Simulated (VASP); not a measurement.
Ca12Sn4H7 (a cell with a defect), 23 atoms in the cell. The cell holds a defect, 23 atoms: a = 7.209 Å, b = 7.209 Å, c = 10.440 Å, α = 90.00°, β = 90.00°, γ = 104.11°. 

```yaml
Program: VASP 6.6.1
Task: single point
Functional: PBE
Potentials_or_basis: VASP PAW PBE potentials, release 64 (Ca_sv, Sn_d, H)
Cutoff: 520 eV
k_mesh: 1 × 1 × 1
Occupations: fermi-dirac, width 0.05 eV
Spin: no spin polarisation
Dipole_correction: no
Further_INCAR_settings: LREAL = Auto; ALGO = Fast; EDIFF = 1e-07; NBANDS = 108
```

Potentials or basis: VASP PAW PBE potentials, release 64 (Ca_sv, Sn_d, H).

The run is started by

```console
$ cat potpaw_PBE.64/Ca_sv/POTCAR potpaw_PBE.64/Sn_d/POTCAR potpaw_PBE.64/H/POTCAR > POTCAR
$ mpirun -np 1 vasp_gam > vasp.out
```

Hardware: 1 thread of Intel(R) Xeon(R) Platinum 8488C (Sapphire Rapids) (shared host).

Task: Estimate the wall time of this run.

Result: Run time: 6.2 min on 1 thread of Intel(R) Xeon(R) Platinum 8488C (Sapphire Rapids), on a shared host, peak memory 0.52 GiB. Counts: scf iterations 65, k points 1.
